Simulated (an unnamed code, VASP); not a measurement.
## TiS2: VASP beside the unnamed code

One calculation is typed for both programs; each brings its own data sets. How far apart do they land? The cell is taken from a series of runs on this material, whose earlier steps may have relaxed, scaled, displaced or heated it; both programs get it as it stands.

Calculated with the unnamed code; plane waves, with VASP 6.6.1 beside it; PBE with D3(BJ).

### Step 1. Starting point

It takes space group P-3m1 (No. 164, trigonal). The conventional cell has a = 3.361 Å, b = 3.361 Å, c = 5.523 Å, α = 90.00°, β = 90.00°, γ = 120.00°. Nearest to S lie 3 Ti at 2.41 Å. Nearest to Ti lie 6 S at 2.41 Å. Farther neighbours and most contacts between anions are not listed.

As a file:

```xyz
3
Lattice="3.3606 0.0000 0.0000 -1.6803 2.9103 0.0000 0.0000 0.0000 5.5231" Properties=species:S:1:pos:R:3 pbc="T T T"
S     0.0000    1.9402    1.4278
S     1.6803    0.9701    4.0953
Ti    0.0000    0.0000    0.0000
```

### Step 2. VASP: zone-centre phonons, PBE with D3(BJ)

Second derivatives magnify differences that forces hide, and they need a tight electronic threshold.

Lines of VASP's logs that name or quote its potential files are left out.

Contents of INCAR:

```
SYSTEM = TiS2
PREC = Accurate
ENCUT = 500
EDIFF = 1E-08
NELM = 120
ISMEAR = 1
SIGMA = 0.2
LREAL = .FALSE.
ALGO = Normal
GGA = PE
IVDW = 12
NBANDS = 18
LASPH = .TRUE.
LORBIT = 11
LWAVE = .FALSE.
LCHARG = .FALSE.
ISIF = 2
IBRION = 6
NFREE = 2
POTIM = 0.015
NSW = 1
GGA_COMPAT = .FALSE.
KPAR = 2
```

Contents of POSCAR:

```
TiS2
1.0
    3.3605581282      0.0000000000      0.0000000000
   -1.6802790641      2.9103287099      0.0000000000
    0.0000000000      0.0000000000      5.5231437329
S Ti
2 1
Direct
    0.3333333333      0.6666666667      0.2585193896
    0.6666666667      0.3333333333      0.7414806104
    0.0000000000      0.0000000000      0.0000000000
```

Contents of KPOINTS:

```
Automatic mesh
0
Gamma
15 15 8
0 0 0
```

Potentials, in the order of the species: S and Ti_sv (PBE family, release 64).

Run with:

```bash
> mpirun -np 2 vasp_std
```

Numbers of over 12 decimals in the logs are rounded to 6 here.

The program printed:

```text
[banner, memory and clock lines left out]
running    2 mpi-ranks, on    1 nodes
 distrk:  each k-point on    1 cores,    2 groups
 distr:  one band on    1 cores,    1 groups

 POSCAR found type information on POSCAR S Ti
 POSCAR found :  2 types and       3 ions
 LDA part: xc-table for (Slater+PW92), standard interpolation
 POSCAR, INCAR and KPOINTS ok, starting setup
 FFT: planning ... GRIDC
 FFT: planning ... GRID_SOFT
 FFT: planning ... GRID
 WAVECAR not read
 entering main loop
       N       E                     dE             d eps       ncg     rms          rms(c)
DAV:   1     0.208992697793E+03    0.20899E+03   -0.11519E+04  6920   0.132E+03
DAV:   2    -0.204321916275E+01   -0.21104E+03   -0.20525E+03  7366   0.351E+02
DAV:   3    -0.226739800352E+02   -0.20631E+02   -0.20074E+02  9940   0.103E+02
DAV:   4    -0.234555215339E+02   -0.78154E+00   -0.77983E+00  9100   0.188E+01
DAV:   5    -0.234802905470E+02   -0.24769E-01   -0.24762E-01 10158   0.316E+00    0.149E+01
DAV:   6    -0.209531278225E+02    0.25272E+01   -0.30601E+01  8240   0.465E+01    0.108E+01
DAV:   7    -0.201429189454E+02    0.81021E+00   -0.16361E+01  8742   0.303E+01    0.613E+00
DAV:   8    -0.199323418457E+02    0.21058E+00   -0.29534E+00  8086   0.142E+01    0.272E+00
DAV:   9    -0.198759655136E+02    0.56376E-01   -0.41601E-01  8414   0.519E+00    0.673E-01
DAV:  10    -0.198762951933E+02   -0.32968E-03   -0.19562E-02  8012   0.116E+00    0.372E-01
DAV:  11    -0.198781587361E+02   -0.18635E-02   -0.12076E-02 10374   0.809E-01    0.374E-01
DAV:  12    -0.198763170210E+02    0.18417E-02   -0.77935E-03  9548   0.636E-01    0.838E-02
DAV:  13    -0.198763550102E+02   -0.37989E-04   -0.18697E-04  7714   0.107E-01    0.599E-02
DAV:  14    -0.198763275685E+02    0.27442E-04   -0.10346E-04  9272   0.688E-02    0.110E-02
DAV:  15    -0.198763278831E+02   -0.31461E-06   -0.31074E-06  7776   0.140E-02    0.927E-03
DAV:  16    -0.198763270466E+02    0.83647E-06   -0.54630E-06  9094   0.154E-02    0.240E-03
DAV:  17    -0.198763271365E+02   -0.89911E-07   -0.34907E-07  8028   0.508E-03    0.151E-03
DAV:  18    -0.198763271326E+02    0.39404E-08   -0.26904E-08  6382   0.154E-03
   1 F= -.21105056E+02 E0= -.21105796E+02  d E =0.222139E-02
[... from here on, the cycles between the ionic steps are left out ...]
   2 F= -.21104582E+02 E0= -.21105322E+02  d E =0.221894E-02
   3 F= -.21104582E+02 E0= -.21105322E+02  d E =0.221896E-02
   4 F= -.21103923E+02 E0= -.21104653E+02  d E =0.218948E-02
   5 F= -.21103812E+02 E0= -.21104557E+02  d E =0.223619E-02
   6 F= -.21104734E+02 E0= -.21105472E+02  d E =0.221329E-02
   7 F= -.21104734E+02 E0= -.21105472E+02  d E =0.221329E-02
   8 F= -.21103404E+02 E0= -.21104141E+02  d E =0.221072E-02
 Finite differences progress:
  Degree of freedom:   4/  4
  Displacement:        1/  2
  Total:               7/  8
 bond charge predicted
       N       E                     dE             d eps       ncg     rms          rms(c)
DAV:   1    -0.198467823396E+02    0.27891E-01   -0.24619E+00  8816   0.367E+01    0.436E-01
DAV:   2    -0.198743482005E+02   -0.27566E-01   -0.30553E-01  6922   0.465E+00    0.220E-01
DAV:   3    -0.198747087144E+02   -0.36051E-03   -0.61721E-03  9048   0.707E-01    0.131E-01
DAV:   4    -0.198746810023E+02    0.27712E-04   -0.14320E-03  8818   0.307E-01    0.843E-02
DAV:   5    -0.198746675914E+02    0.13411E-04   -0.31633E-04  8752   0.149E-01    0.322E-02
DAV:   6    -0.198746725279E+02   -0.49366E-05   -0.21159E-05  8452   0.388E-02    0.219E-02
DAV:   7    -0.198746728670E+02   -0.33904E-06   -0.28825E-06  8138   0.132E-02    0.809E-03
DAV:   8    -0.198746729945E+02   -0.12753E-06   -0.99169E-07  8266   0.762E-03    0.184E-03
DAV:   9    -0.198746729816E+02    0.12926E-07   -0.16163E-07  8002   0.315E-03    0.199E-03
DAV:  10    -0.198746729803E+02    0.12628E-08   -0.87871E-09  4442   0.658E-04
   9 F= -.21103404E+02 E0= -.21104141E+02  d E =0.221071E-02
 Finite differences progress:
  Degree of freedom:   4/  4
  Displacement:        2/  2
  Total:               8/  8
```

Hardware: 2 MPI ranks of Intel Xeon Platinum 8488C (Sapphire Rapids), shared host.

Parts of OUTCAR (step 2):

```text
ion  position               nearest neighbor table
   1  0.333  0.667  0.259-   3 2.41   3 2.41   3 2.41
   2  0.667  0.333  0.741-   3 2.41   3 2.41   3 2.41
   3  0.000  0.000  0.000-   1 2.41   2 2.41   1 2.41   2 2.41   2 2.41   1 2.41

  LATTYP: Found a hexagonal cell.
 ALAT       =     3.3605581282
 C/A-ratio  =     1.6435197733

 Subroutine GETGRP returns: Found 12 space group operations
 (whereof 12 operations were pure point group operations)

The static configuration has the point symmetry D_3d.

 Found    192 irreducible k-points:

   k-points           NKPTS =    192   k-points in BZ     NKDIM =    192   number of bands    NBANDS=     18

   dimension x,y,z NGX =    28 NGY =   28 NGZ =   40
   dimension x,y,z NGXF=    56 NGYF=   56 NGZF=   80

   ENCUT  =  500.0 eV  36.75 Ry    6.06 a.u.   6.13  6.13 10.07*2*pi/ulx,y,z

   NELECT =      24.0000    total number of electrons

 k-points in reciprocal lattice and weights: Automatic mesh
   0.00000000  0.00000000  0.00000000       0.001
   0.06666667  0.00000000  0.00000000       0.003
   0.13333333  0.00000000  0.00000000       0.003
   0.20000000  0.00000000  0.00000000       0.003
   0.26666667  0.00000000  0.00000000       0.003
   0.33333333  0.00000000  0.00000000       0.003
   0.40000000  0.00000000  0.00000000       0.003
   0.46666667  0.00000000  0.00000000       0.003
   0.06666667  0.06666667  0.00000000       0.003
[...]
0.33333333  0.26666667  0.50000000       0.007
   0.33333333  0.33333333  0.50000000       0.001

 Edisp (eV)   -1.22873

 average (electrostatic) potential at core
       1 -85.0693       2 -85.1201       3 -75.5142

 E-fermi :   6.1370

 k-point     1 :       0.0000    0.0000    0.0000
  band No.  band energies     occupation
    ...
      5      -7.8854      2.00000
      6      -5.9818      2.00000
      7       0.4547      2.00000
      8       3.3584      2.00000
      9       3.3584      2.00000
     10       6.2991      0.01443
     11       6.3055     -0.00039
     12       6.3055     -0.00040
     13       6.6804     -0.00083
     14       6.6804     -0.00083
    ...

 k-point     2 :       0.0667    0.0000    0.0000
  band No.  band energies     occupation
    ...
      7       0.5237      2.00000
      8       3.2550      2.00000
      9       3.3777      2.00000
     10       5.7637      2.02403
     11       5.9757      1.98328
     12       6.2757      0.08451
     13       6.8144     -0.00002
     14       6.9837     -0.00000
     15       7.1520     -0.00000
     16       9.5089     -0.00000
    ...

 k-point     3 :       0.1333    0.0000    0.0000
  band No.  band energies     occupation
    ...
      8       2.9975      2.00000
      9       3.4288      2.00000
     10       4.8526      2.00000
     11       5.5343      2.00017
     12       6.1134      1.19816
     13       6.7710     -0.00007
     14       7.3354     -0.00000
     15       7.4054     -0.00000
     16       9.4297     -0.00000
     17       9.5829     -0.00000
    ...

 Edisp (eV)   -1.22873

  Total      -0.02918    -0.02918    -0.00261    -0.00000     0.00000     0.00000
  in kB      -0.86546    -0.86546    -0.07728    -0.00000     0.00000     0.00000
  external pressure =       -0.60 kB  Pullay stress =        0.00 kB

  energy-cutoff  :      500.00
  volume of cell :       54.02
      direct lattice vectors                 reciprocal lattice vectors
     3.360558128  0.000000000  0.000000000     0.297569618  0.171801899  0.000000000
    -1.680279064  2.910328710  0.000000000     0.000000000  0.343603799  0.000000000
     0.000000000  0.000000000  5.523143733     0.000000000  0.000000000  0.181056306

 POSITION                                       TOTAL-FORCE (eV/Angst)
 -----------------------------------------------------------------------------------
     -0.00000      1.94022      1.42784        -0.000000      0.000000     -0.105783
      1.68028      0.97011      4.09530        -0.000000     -0.000000     -0.114448
      0.00000      0.00000     -0.01500         0.000000      0.000000      0.220232
 -----------------------------------------------------------------------------------
    total drift:                                0.000001      0.000000      0.000203

  FREE ENERGIE OF THE ION-ELECTRON SYSTEM (eV)
  ---------------------------------------------------
  free  energy   TOTEN  =       -21.1034038986 eV

  energy  without entropy=      -21.1056146037  energy(sigma->0) =      -21.10414080

 Eigenvectors and eigenvalues of the dynamical matrix
 ----------------------------------------------------

   1 f  =   11.439680 THz    71.877626 2PiTHz  381.586635 cm-1    47.310692 meV
             X         Y         Z           dx          dy          dz
     -0.000000  1.940219  1.427840    -0.000000    0.000000   -0.462250
      1.680279  0.970110  4.095304    -0.000000    0.000000   -0.462250
      0.000000  0.000000  0.000000     0.000000   -0.000000    0.756736

   2 f  =   10.251964 THz    64.414992 2PiTHz  341.968722 cm-1    42.398699 meV
             X         Y         Z           dx          dy          dz
     -0.000000  1.940219  1.427840    -0.000000   -0.000000    0.707107
      1.680279  0.970110  4.095304    -0.000000    0.000000   -0.707107
      0.000000  0.000000  0.000000     0.000000   -0.000000    0.000000

   3 f  =    7.291909 THz    45.816414 2PiTHz  243.231894 cm-1    30.156898 meV
             X         Y         Z           dx          dy          dz
     -0.000000  1.940219  1.427840     0.707107    0.000026   -0.000000
      1.680279  0.970110  4.095304    -0.707107   -0.000026    0.000000
      0.000000  0.000000  0.000000     0.000000   -0.000000   -0.000000

   4 f  =    7.291909 THz    45.816414 2PiTHz  243.231894 cm-1    30.156898 meV
             X         Y         Z           dx          dy          dz
     -0.000000  1.940219  1.427840     0.000026   -0.707107    0.000000
      1.680279  0.970110  4.095304    -0.000026    0.707107   -0.000000
      0.000000  0.000000  0.000000     0.000000   -0.000000   -0.000000

   5 f  =    5.052051 THz    31.742971 2PiTHz  168.518276 cm-1    20.893594 meV
             X         Y         Z           dx          dy          dz
     -0.000000  1.940219  1.427840     0.462570   -0.000004    0.000000
      1.680279  0.970110  4.095304     0.462570   -0.000004   -0.000000
      0.000000  0.000000  0.000000    -0.756345    0.000006    0.000000

   6 f  =    5.052051 THz    31.742971 2PiTHz  168.518276 cm-1    20.893594 meV
             X         Y         Z           dx          dy          dz
     -0.000000  1.940219  1.427840     0.000004    0.462570   -0.000000
      1.680279  0.970110  4.095304     0.000004    0.462570   -0.000000
      0.000000  0.000000  0.000000    -0.000006   -0.756345   -0.000000

   7 f/i=    0.001194 THz     0.007505 2PiTHz    0.039841 cm-1     0.004940 meV
             X         Y         Z           dx          dy          dz
     -0.000000  1.940219  1.427840    -0.000000    0.000000    0.535093
      1.680279  0.970110  4.095304    -0.000000    0.000000    0.535093
      0.000000  0.000000  0.000000    -0.000000    0.000000    0.653721

   8 f/i=    0.002490 THz     0.015643 2PiTHz    0.083047 cm-1     0.010297 meV
             X         Y         Z           dx          dy          dz
     -0.000000  1.940219  1.427840     0.232270   -0.481746    0.000000
      1.680279  0.970110  4.095304     0.232270   -0.481746    0.000000
      0.000000  0.000000  0.000000     0.284106   -0.589258    0.000000

   9 f/i=    0.002490 THz     0.015643 2PiTHz    0.083047 cm-1     0.010297 meV
             X         Y         Z           dx          dy          dz
     -0.000000  1.940219  1.427840     0.481746    0.232270   -0.000000
      1.680279  0.970110  4.095304     0.481746    0.232270   -0.000000
      0.000000  0.000000  0.000000     0.589258    0.284106   -0.000000

 ELASTIC MODULI CONTR FROM IONIC RELAXATION (kBar)
 Direction    XX          YY          ZZ          XY          YZ          ZX
 --------------------------------------------------------------------------------
 XX        -395.1945   -277.0878   -621.8463      0.0000    203.8181     -0.0000
 YY        -277.0878   -395.1945   -621.8463     -0.0000   -203.8181      0.0000
 ZZ        -621.8463   -621.8463  -1150.3883     -0.0000      0.0000      0.0000
 XY           0.0000     -0.0000     -0.0000    -59.0534     -0.0000    203.8180
 YZ         203.8181   -203.8181      0.0000     -0.0000   -703.4623      0.0000
 ZX          -0.0000      0.0000      0.0000    203.8180      0.0000   -703.4616
 --------------------------------------------------------------------------------

 total charge
# of ion       s       p       d       tot
------------------------------------------
    1        1.358   2.378   0.000   3.736
    2        1.358   2.378   0.000   3.736
    3        2.192   6.201   1.831  10.224
--------------------------------------------------
tot          4.907  10.958   1.831  17.697

[... 3 further parts left out ...]
```

Levels, forces or a CONTCAR printed for this step are those of its last displaced cell, not of the structure at rest.

(Part 1 of 2 ends here.)

[Lines on the potential files, build, host, timing and source positions are cut from VASP's logs without a mark.]

[Logs are printed without paths, hosts, clocks, repeated set-up lines and the standing remarks that a program may print on its own settings, such as how far it seeks lower states.]

[Hosts, paths, dates, database ids (printed as entryN), source tags and the programs' standing remarks are cut or masked in the printed files.]

[VASP runs that did not converge can be left out without a line of their own.]
